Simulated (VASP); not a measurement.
**A VASP study of LaAsRuO (AM05): structure first, properties next**

Aim: relax LaAsRuO, then compute properties on the relaxed cell. The steps: full relaxation (AM05), second relaxation, density, ELF and potential (AM05), bands along the symmetry lines (AM05), total and projected DOS (AM05), vibrations at Γ (AM05), volume scan with AM05 and fit for AM05. The start is a computed cell from the Materials Project.

Calculated with VASP 6.6.1; AM05, no spin polarisation; plane waves and PAW (La, As, Ru_pv, O).

### Step 1. Starting point

Before any relaxation, the start is as follows. It takes space group P4/nmm (No. 129, tetragonal). Conventional cell: a = 4.188 Å, b = 4.188 Å, c = 9.116 Å, α = 90.00°, β = 90.00°, γ = 90.00°. Nearest to La lie 4 Ru at 2.84 Å and 1 As at 3.14 Å and 4 O at 3.37 Å. Nearest to As lie 4 O at 2.15 Å. Nearest to Ru lie 4 La at 2.84 Å and 4 Ru at 2.96 Å. Nearest to O lie 4 As at 2.15 Å and 4 La at 3.37 Å. Farther neighbours and most contacts between anions are not listed.

### Step 2. Full relaxation (AM05)

Properties are meant for the cell that this level of theory prefers, so cell and atoms are relaxed first (ISIF = 3) until forces and stress are small; EDIFFG sets the threshold. AM05 is built from the electron gas and the surface model, and does well on lattice constants.

File INCAR:

```
SYSTEM = LaAsRuO
PREC = Accurate
ENCUT = 520
EDIFF = 1E-06
NELM = 100
ISMEAR = 0
SIGMA = 0.05
LREAL = .FALSE.
ALGO = Normal
GGA = AM
NBANDS = 44
LASPH = .TRUE.
LORBIT = 11
LWAVE = .FALSE.
LCHARG = .FALSE.
KPAR = 4
IBRION = 2
NSW = 60
ISIF = 3
EDIFFG = -0.01
```

File POSCAR:

```
LaAsRuO
1.0
    4.1875720000      0.0000000000      0.0000000000
    0.0000000000      4.1875720000      0.0000000000
    0.0000000000      0.0000000000      9.1158540000
La As Ru O
2 2 2 2
Direct
    0.0000000000      0.5000000000      0.7898370000
    0.5000000000      0.0000000000      0.2101630000
    0.0000000000      0.5000000000      0.4451850000
    0.5000000000      0.0000000000      0.5548150000
    0.0000000000      0.0000000000      0.0000000000
    0.5000000000      0.5000000000      0.0000000000
    0.0000000000      0.0000000000      0.5000000000
    0.5000000000      0.5000000000      0.5000000000
```

File KPOINTS:

```
Automatic mesh
0
Gamma
5 5 2
0 0 0
```

The projector-augmented-wave data sets are La, As, Ru_pv and O (PBE family, release 64).

Run with:

```sh
mpirun -np 4 vasp_std
```

Output:

```text
[banner, memory and clock lines left out]
running    4 mpi-ranks, on    1 nodes
 distrk:  each k-point on    1 cores,    4 groups
 distr:  one band on    1 cores,    1 groups

 POSCAR found type information on POSCAR LaAsRuO
 POSCAR found :  4 types and       8 ions
|                                                                             |
|               ----> ADVICE to this user running VASP <----                  |
|                                                                             |
|     You enforced a specific xc type in the INCAR file but a different       |
|     [... a line on the potential file left out ...]
|     I HOPE YOU KNOW WHAT YOU ARE DOING!                                     |
|                                                                             |

 LDA part: xc-table for (Slater+PW92), standard interpolation
 POSCAR, INCAR and KPOINTS ok, starting setup
 FFT: planning ... GRIDC
 FFT: planning ... GRID_SOFT
 FFT: planning ... GRID
 WAVECAR not read
 entering main loop
       N       E                     dE             d eps       ncg     rms          rms(c)
DAV:   1     0.947346285575E+03    0.94735E+03   -0.31175E+04  1152   0.230E+03
DAV:   2     0.143551308553E+03   -0.80379E+03   -0.77979E+03  1192   0.482E+02
DAV:   3    -0.119505739255E+02   -0.15550E+03   -0.15014E+03  1520   0.224E+02
DAV:   4    -0.497520832492E+02   -0.37802E+02   -0.36474E+02  1960   0.734E+01
DAV:   5    -0.549770849647E+02   -0.52250E+01   -0.51663E+01  1992   0.288E+01    0.130E+01
DAV:   6    -0.529464257165E+02    0.20307E+01   -0.90047E+01  1656   0.203E+01    0.125E+01
DAV:   7    -0.514487967698E+02    0.14976E+01   -0.32069E+01  1784   0.257E+01    0.699E+00
DAV:   8    -0.507900102426E+02    0.65879E+00   -0.62998E+00  1960   0.116E+01    0.316E+00
DAV:   9    -0.507624034275E+02    0.27607E-01   -0.94138E-01  1784   0.442E+00    0.964E-01
DAV:  10    -0.507215012687E+02    0.40902E-01   -0.21577E-01  1896   0.246E+00    0.364E-01
DAV:  11    -0.507227391482E+02   -0.12379E-02   -0.37178E-02  1880   0.815E-01    0.246E-01
DAV:  12    -0.507221178374E+02    0.62131E-03   -0.66318E-03  1736   0.376E-01    0.111E-01
DAV:  13    -0.507221284632E+02   -0.10626E-04   -0.11872E-03  1952   0.178E-01    0.342E-02
DAV:  14    -0.507221387494E+02   -0.10286E-04   -0.11496E-04  1816   0.624E-02    0.224E-02
DAV:  15    -0.507221544414E+02   -0.15692E-04   -0.85140E-05  1832   0.486E-02    0.137E-02
DAV:  16    -0.507221556690E+02   -0.12276E-05   -0.32650E-05  1840   0.308E-02    0.466E-03
DAV:  17    -0.507221558354E+02   -0.16639E-06   -0.31756E-06  1248   0.107E-02
   1 F= -.50722156E+02 E0= -.50717084E+02  d E =-.507222E+02
 curvature:   0.00 expect dE= 0.000E+00 dE for cont linesearch  0.000E+00
 trial: gam= 0.00000 g(F)=  0.441E-02 g(S)=  0.288E+00 ort = 0.000E+00 (trialstep = 0.100E+01)
 search vector abs. value=  0.293E+00
 bond charge predicted
       N       E                     dE             d eps       ncg     rms          rms(c)
DAV:   1    -0.561574576950E+02   -0.54353E+01   -0.10370E+02  1496   0.665E+01    0.220E+01
DAV:   2    -0.584858858418E+02   -0.23284E+01   -0.95994E+01  1696   0.452E+01    0.177E+01
DAV:   3    -0.508643375841E+02    0.76215E+01   -0.55379E+01  1796   0.316E+01    0.425E+00
DAV:   4    -0.507812032907E+02    0.83134E-01   -0.26492E+00  1840   0.998E+00    0.259E+00
DAV:   5    -0.507704777750E+02    0.10726E-01   -0.30244E-01  1972   0.296E+00    0.191E+00
DAV:   6    -0.507705869090E+02   -0.10913E-03   -0.59828E-02  1928   0.127E+00    0.724E-01
DAV:   7    -0.507723425120E+02   -0.17556E-02   -0.10820E-02  1976   0.534E-01    0.327E-01
DAV:   8    -0.507730610170E+02   -0.71850E-03   -0.57619E-03  1984   0.339E-01    0.102E-01
DAV:   9    -0.507731611218E+02   -0.10010E-03   -0.85215E-04  2000   0.158E-01    0.580E-02
DAV:  10    -0.507732299211E+02   -0.68799E-04   -0.35535E-04  1672   0.924E-02    0.280E-02
DAV:  11    -0.507732349296E+02   -0.50086E-05   -0.11148E-04  2024   0.590E-02    0.973E-03
DAV:  12    -0.507732400224E+02   -0.50927E-05   -0.26842E-05  1800   0.243E-02    0.825E-03
DAV:  13    -0.507732388252E+02    0.11971E-05   -0.59328E-06  1300   0.146E-02    0.140E-03
DAV:  14    -0.507732389666E+02   -0.14134E-06   -0.62410E-07   660   0.891E-03
   2 F= -.50773239E+02 E0= -.50769591E+02  d E =-.510831E-01
[... from here on, the cycles between the ionic steps are left out ...]
   3 F= -.50814438E+02 E0= -.50810866E+02  d E =-.922826E-01
   4 F= -.50814415E+02 E0= -.50810881E+02  d E =-.922596E-01
   5 F= -.50821625E+02 E0= -.50818404E+02  d E =-.720932E-02
   6 F= -.50829933E+02 E0= -.50825628E+02  d E =-.155176E-01
   7 F= -.50830763E+02 E0= -.50826483E+02  d E =-.829476E-03
   8 F= -.50830802E+02 E0= -.50826518E+02  d E =-.868889E-03
   9 F= -.50831663E+02 E0= -.50827343E+02  d E =-.860986E-03
  10 F= -.50832173E+02 E0= -.50827847E+02  d E =-.137102E-02
  11 F= -.50831691E+02 E0= -.50827495E+02  d E =-.888673E-03
  12 F= -.50832242E+02 E0= -.50827930E+02  d E =-.144040E-02
 curvature:  -0.24 expect dE=-0.451E-04 dE for cont linesearch -0.427E-07
 trial: gam= 0.10089 g(F)=  0.465E-04 g(S)=  0.141E-03 ort = 0.208E-04 (trialstep = 0.115E+01)
 search vector abs. value=  0.217E-03
 bond charge predicted
       N       E                     dE             d eps       ncg     rms          rms(c)
DAV:   1    -0.508327065876E+02   -0.46415E-03   -0.29271E-02  1284   0.148E+00    0.119E-01
DAV:   2    -0.508325796528E+02    0.12693E-03   -0.23894E-03  1820   0.317E-01    0.892E-02
DAV:   3    -0.508325069162E+02    0.72737E-04   -0.10276E-03  1888   0.162E-01    0.719E-02
DAV:   4    -0.508324105851E+02    0.96331E-04   -0.34491E-04  1808   0.103E-01    0.185E-02
DAV:   5    -0.508324093923E+02    0.11928E-05   -0.22596E-05  1684   0.321E-02    0.103E-02
DAV:   6    -0.508324093342E+02    0.58087E-07   -0.23668E-06   928   0.127E-02
  13 F= -.50832409E+02 E0= -.50828057E+02  d E =-.166988E-03
 trial-energy change:   -0.000167  1 .order   -0.000165   -0.000218   -0.000113
 step:   2.3887(harm=  2.3887)  dis= 0.00315  next Energy=   -50.832469 (dE=-0.227E-03)
 reached required accuracy - stopping structural energy minimisation
```

The job ended after 3.5 min (4 MPI ranks of AMD EPYC 9R45, shared host; peak memory 1.2 GiB; 14 min of CPU time).

Lines that name or quote the potential files are left out of all logs, and their timing lines are given in words.

Parts of OUTCAR (step 2):

```text
ion  position               nearest neighbor table
   1  0.000  0.500  0.790-   5 2.84   6 2.84   5 2.84   6 2.84   3 3.14
   2  0.500  0.000  0.210-   5 2.84   6 2.84   6 2.84   5 2.84   4 3.14
   3  0.000  0.500  0.445-   7 2.15   8 2.15   7 2.15   8 2.15   1 3.14
   4  0.500  0.000  0.555-   7 2.15   8 2.15   8 2.15   7 2.15   2 3.14
   5  0.000  0.000  0.000-   1 2.84   2 2.84   1 2.84   2 2.84   6 2.96   6 2.96   6 2.96   6 2.96

  LATTYP: Found a simple tetragonal cell.
 ALAT       =     4.1875720000
 C/A-ratio  =     2.1768829288

 Subroutine GETGRP returns: Found 16 space group operations
 (whereof  8 operations were pure point group operations)

The static configuration has the point symmetry D_2d.
 The point group associated with its full space group is D_4h.

 Found     12 irreducible k-points:

   k-points           NKPTS =     12   k-points in BZ     NKDIM =     12   number of bands    NBANDS=     44

   dimension x,y,z NGX =    32 NGY =   32 NGZ =   70
   dimension x,y,z NGXF=    64 NGYF=   64 NGZF=  140

   ENCUT  =  520.0 eV  38.22 Ry    6.18 a.u.   7.79  7.79 16.95*2*pi/ulx,y,z

   NELECT =      72.0000    total number of electrons

 k-points in reciprocal lattice and weights: Automatic mesh
   0.00000000  0.00000000  0.00000000       0.020
   0.20000000  0.00000000  0.00000000       0.080
   0.40000000  0.00000000  0.00000000       0.080
   0.20000000  0.20000000  0.00000000       0.080
   0.40000000  0.20000000  0.00000000       0.160
   0.40000000  0.40000000  0.00000000       0.080
   0.00000000  0.00000000  0.50000000       0.020
   0.20000000  0.00000000  0.50000000       0.080
   0.40000000  0.00000000  0.50000000       0.080
   0.20000000  0.20000000  0.50000000       0.080
   0.40000000  0.20000000  0.50000000       0.160
   0.40000000  0.40000000  0.50000000       0.080

 average (electrostatic) potential at core
       1 -94.8857       2 -94.8857       3 -47.4694       4 -47.4694       5 -70.3431
       6 -70.3431       7 -68.9903       8 -68.9903

 E-fermi :   7.8841

 k-point     1 :       0.0000    0.0000    0.0000
  band No.  band energies     occupation
    ...
     31       5.9919      2.00000
     32       6.9799      2.00000
     33       7.4074      2.00000
     34       7.5241      2.00000
     35       7.5241      2.00000
     36       8.2560      0.00000
     37       9.3082      0.00000
     38       9.6867      0.00000
     39       9.9081      0.00000
     40       9.9081      0.00000
    ...

 k-point     2 :       0.2000    0.0000    0.0000
  band No.  band energies     occupation
    ...
     30       6.0877      2.00000
     31       6.2807      2.00000
     32       6.8469      2.00000
     33       7.1141      2.00000
     34       7.2744      2.00000
     35       7.9427      0.09722
     36       8.1100      0.00000
     37       8.4837      0.00000
     38       8.9308      0.00000
     39       9.3408      0.00000
    ...

 k-point     3 :       0.4000    0.0000    0.0000
  band No.  band energies     occupation
    ...
     33       6.9299      2.00000
     34       7.0101      2.00000
     35       7.2296      2.00000
     36       7.3027      2.00000
     37       7.7128      2.00000
     38       8.2670      0.00000
     39       9.0491      0.00000
     40       9.1457      0.00000
     41       9.8124      0.00000
     42      10.2048      0.00000
    ...

  Total       -0.0173138     -0.0173138      0.0778000      0.0000000      0.0000000      0.0000000
  in kB       -0.1839450     -0.1839450      0.8265611      0.0000000      0.0000000      0.0000000
  external PRESSURE =       0.1528904 kB  Pullay stress =       0.0000000 kB

  energy-cutoff  :      520.00
  volume of cell :      150.80
      direct lattice vectors                 reciprocal lattice vectors
     4.121675937  0.000000000  0.000000000     0.242619754  0.000000000  0.000000000
     0.000000000  4.121675937 -0.000000000     0.000000000  0.242619754 -0.000000000
     0.000000000  0.000000000  8.877025146    -0.000000000  0.000000000  0.112650351

 POSITION                                       TOTAL-FORCE (eV/Angst)
 -----------------------------------------------------------------------------------
      0.00000      2.06084      7.01473        -0.000000     -0.000000     -0.005245
      2.06084      0.00000      1.86230        -0.000000      0.000000      0.005245
      0.00000      2.06084      3.89675        -0.000000     -0.000000     -0.009380
      2.06084      4.12168      4.98027        -0.000000      0.000000      0.009380
      4.12168      0.00000      0.00000        -0.000000     -0.000000      0.000000
      2.06084      2.06084     -0.00000        -0.000000      0.000000      0.000000
      4.12168      0.00000      4.43851        -0.000000     -0.000000      0.000000
      2.06084      2.06084      4.43851         0.000000      0.000000      0.000000
 -----------------------------------------------------------------------------------
    total drift:                                0.000000     -0.000000     -0.000000

  FREE ENERGIE OF THE ION-ELECTRON SYSTEM (eV)
  ---------------------------------------------------
  free  energy   TOTEN  =       -50.8324093342 eV

  energy  without entropy=      -50.8237039310  energy(sigma->0) =      -50.82805663

 reached required accuracy - stopping structural energy minimisation

 total charge
# of ion       s       p       d       f       tot
--------------------------------------------------
    1        2.076   5.537   0.967   0.274   8.854
    2        2.076   5.537   0.967   0.274   8.854
    3        1.363   1.190   0.090   0.000   2.643
    4        1.363   1.190   0.090   0.000   2.643
    5        0.379   6.081   6.265   0.000  12.725
    6        0.379   6.081   6.265   0.000  12.725
    7        1.613   3.308   0.000   0.000   4.921
    8        1.613   3.308   0.000   0.000   4.921
--------------------------------------------------
tot         10.861  32.231  14.644   0.548  58.283

[... 3 further parts left out ...]
```

This run has no spin polarisation, although Ru can carry a moment. The k-mesh is coarse for a metal. The PAW data sets were made with PBE, which is usual practice but a small mismatch for other functionals. The run keeps the 16 symmetry operations of its start, so it cannot find a distortion of lower symmetry.

Relaxation path:

| step | energy less that of the first step (eV) | largest force (eV/Å) | pressure (GPa) | volume (Å³) |
| --- | --- | --- | --- | --- |
| 1 | 0.0000 | 0.2111 | -3.93 | 159.85 |
| 2 | -0.0511 | 0.4552 | 2.96 | 148.78 |
| 3 | -0.0923 | 0.2541 | -0.07 | 153.03 |
| 4 | -0.0923 | 0.2600 | 0.02 | 152.90 |
| 5 | -0.0995 | 0.2144 | 0.06 | 152.46 |
| 6 | -0.1078 | 0.0924 | 0.13 | 151.13 |
| 7 | -0.1086 | 0.0545 | -0.29 | 151.59 |
| 8 | -0.1086 | 0.0601 | -0.23 | 151.51 |
| 9 | -0.1095 | 0.0379 | -0.14 | 151.25 |
| 10 | -0.1100 | 0.0178 | -0.04 | 150.95 |
| 11 | -0.1095 | 0.0404 | 0.16 | 150.36 |
| 12 | -0.1101 | 0.0219 | 0.01 | 150.81 |
| 13 | -0.1103 | 0.0094 | 0.02 | 150.80 |

| conventional cell, symmetrised | before | after | change |
| --- | --- | --- | --- |
| a (Å) | 4.188 | 4.122 | -1.6 % |
| b (Å) | 4.188 | 4.122 | -1.6 % |
| c (Å) | 9.116 | 8.877 | -2.6 % |
| volume (Å³/atom) | 19.98 | 18.85 | -5.7 % |

The atoms that moved most (Å, as changes of fractional coordinates times the final cell):

| atom | dx | dy | dz | length |
| --- | --- | --- | --- | --- |
| As4 | 0.000 | 0.000 | 0.055 | 0.055 |
| As3 | 0.000 | 0.000 | -0.055 | 0.055 |

The relaxed structure:

```
La As Ru O
1.0
     4.12168    0.00000    0.00000
     0.00000    4.12168    0.00000
     0.00000    0.00000    8.87703
La As Ru O
2 2 2 2
Direct
  0.00000 0.50000 0.79021
  0.50000 0.00000 0.20979
  0.00000 0.50000 0.43897
  0.50000 0.00000 0.56103
  0.00000 0.00000 0.00000
  0.50000 0.50000 0.00000
  0.00000 0.00000 0.50000
  0.50000 0.50000 0.50000
```

Numbers from this step:

* electrons: 72
* bands: 44
* irreducible k-points: 12
* symmetry operations: 16
* free energy (TOTEN): -50.8324 eV
* energy at zero smearing: -50.8281 eV
* Fermi energy: 7.884 eV
* pressure: 0.01529 GPa
* metallic: yes
* SCF cycles over all ionic steps: 123

It ends with a largest force of 0.009 eV/Å and a pressure of 0.02 GPa.

(Part 1 of 8 ends here.)

[Lines on the potential files, build, host, timing and source positions are cut from VASP's logs without a mark.]

[Logs are printed without paths, hosts, clocks, repeated set-up lines and the standing remarks that a program may print on its own settings, such as how far it seeks lower states.]

[Hosts, paths, dates, database ids (printed as entryN), source tags and the programs' standing remarks are cut or masked in the printed files.]

[A measured line is paired with the nearest computed mode of its activity, which favours agreement.]

[In band tables of VASP the shares of atoms and orbitals are scaled to a sum of 1 inside the atoms' spheres.]
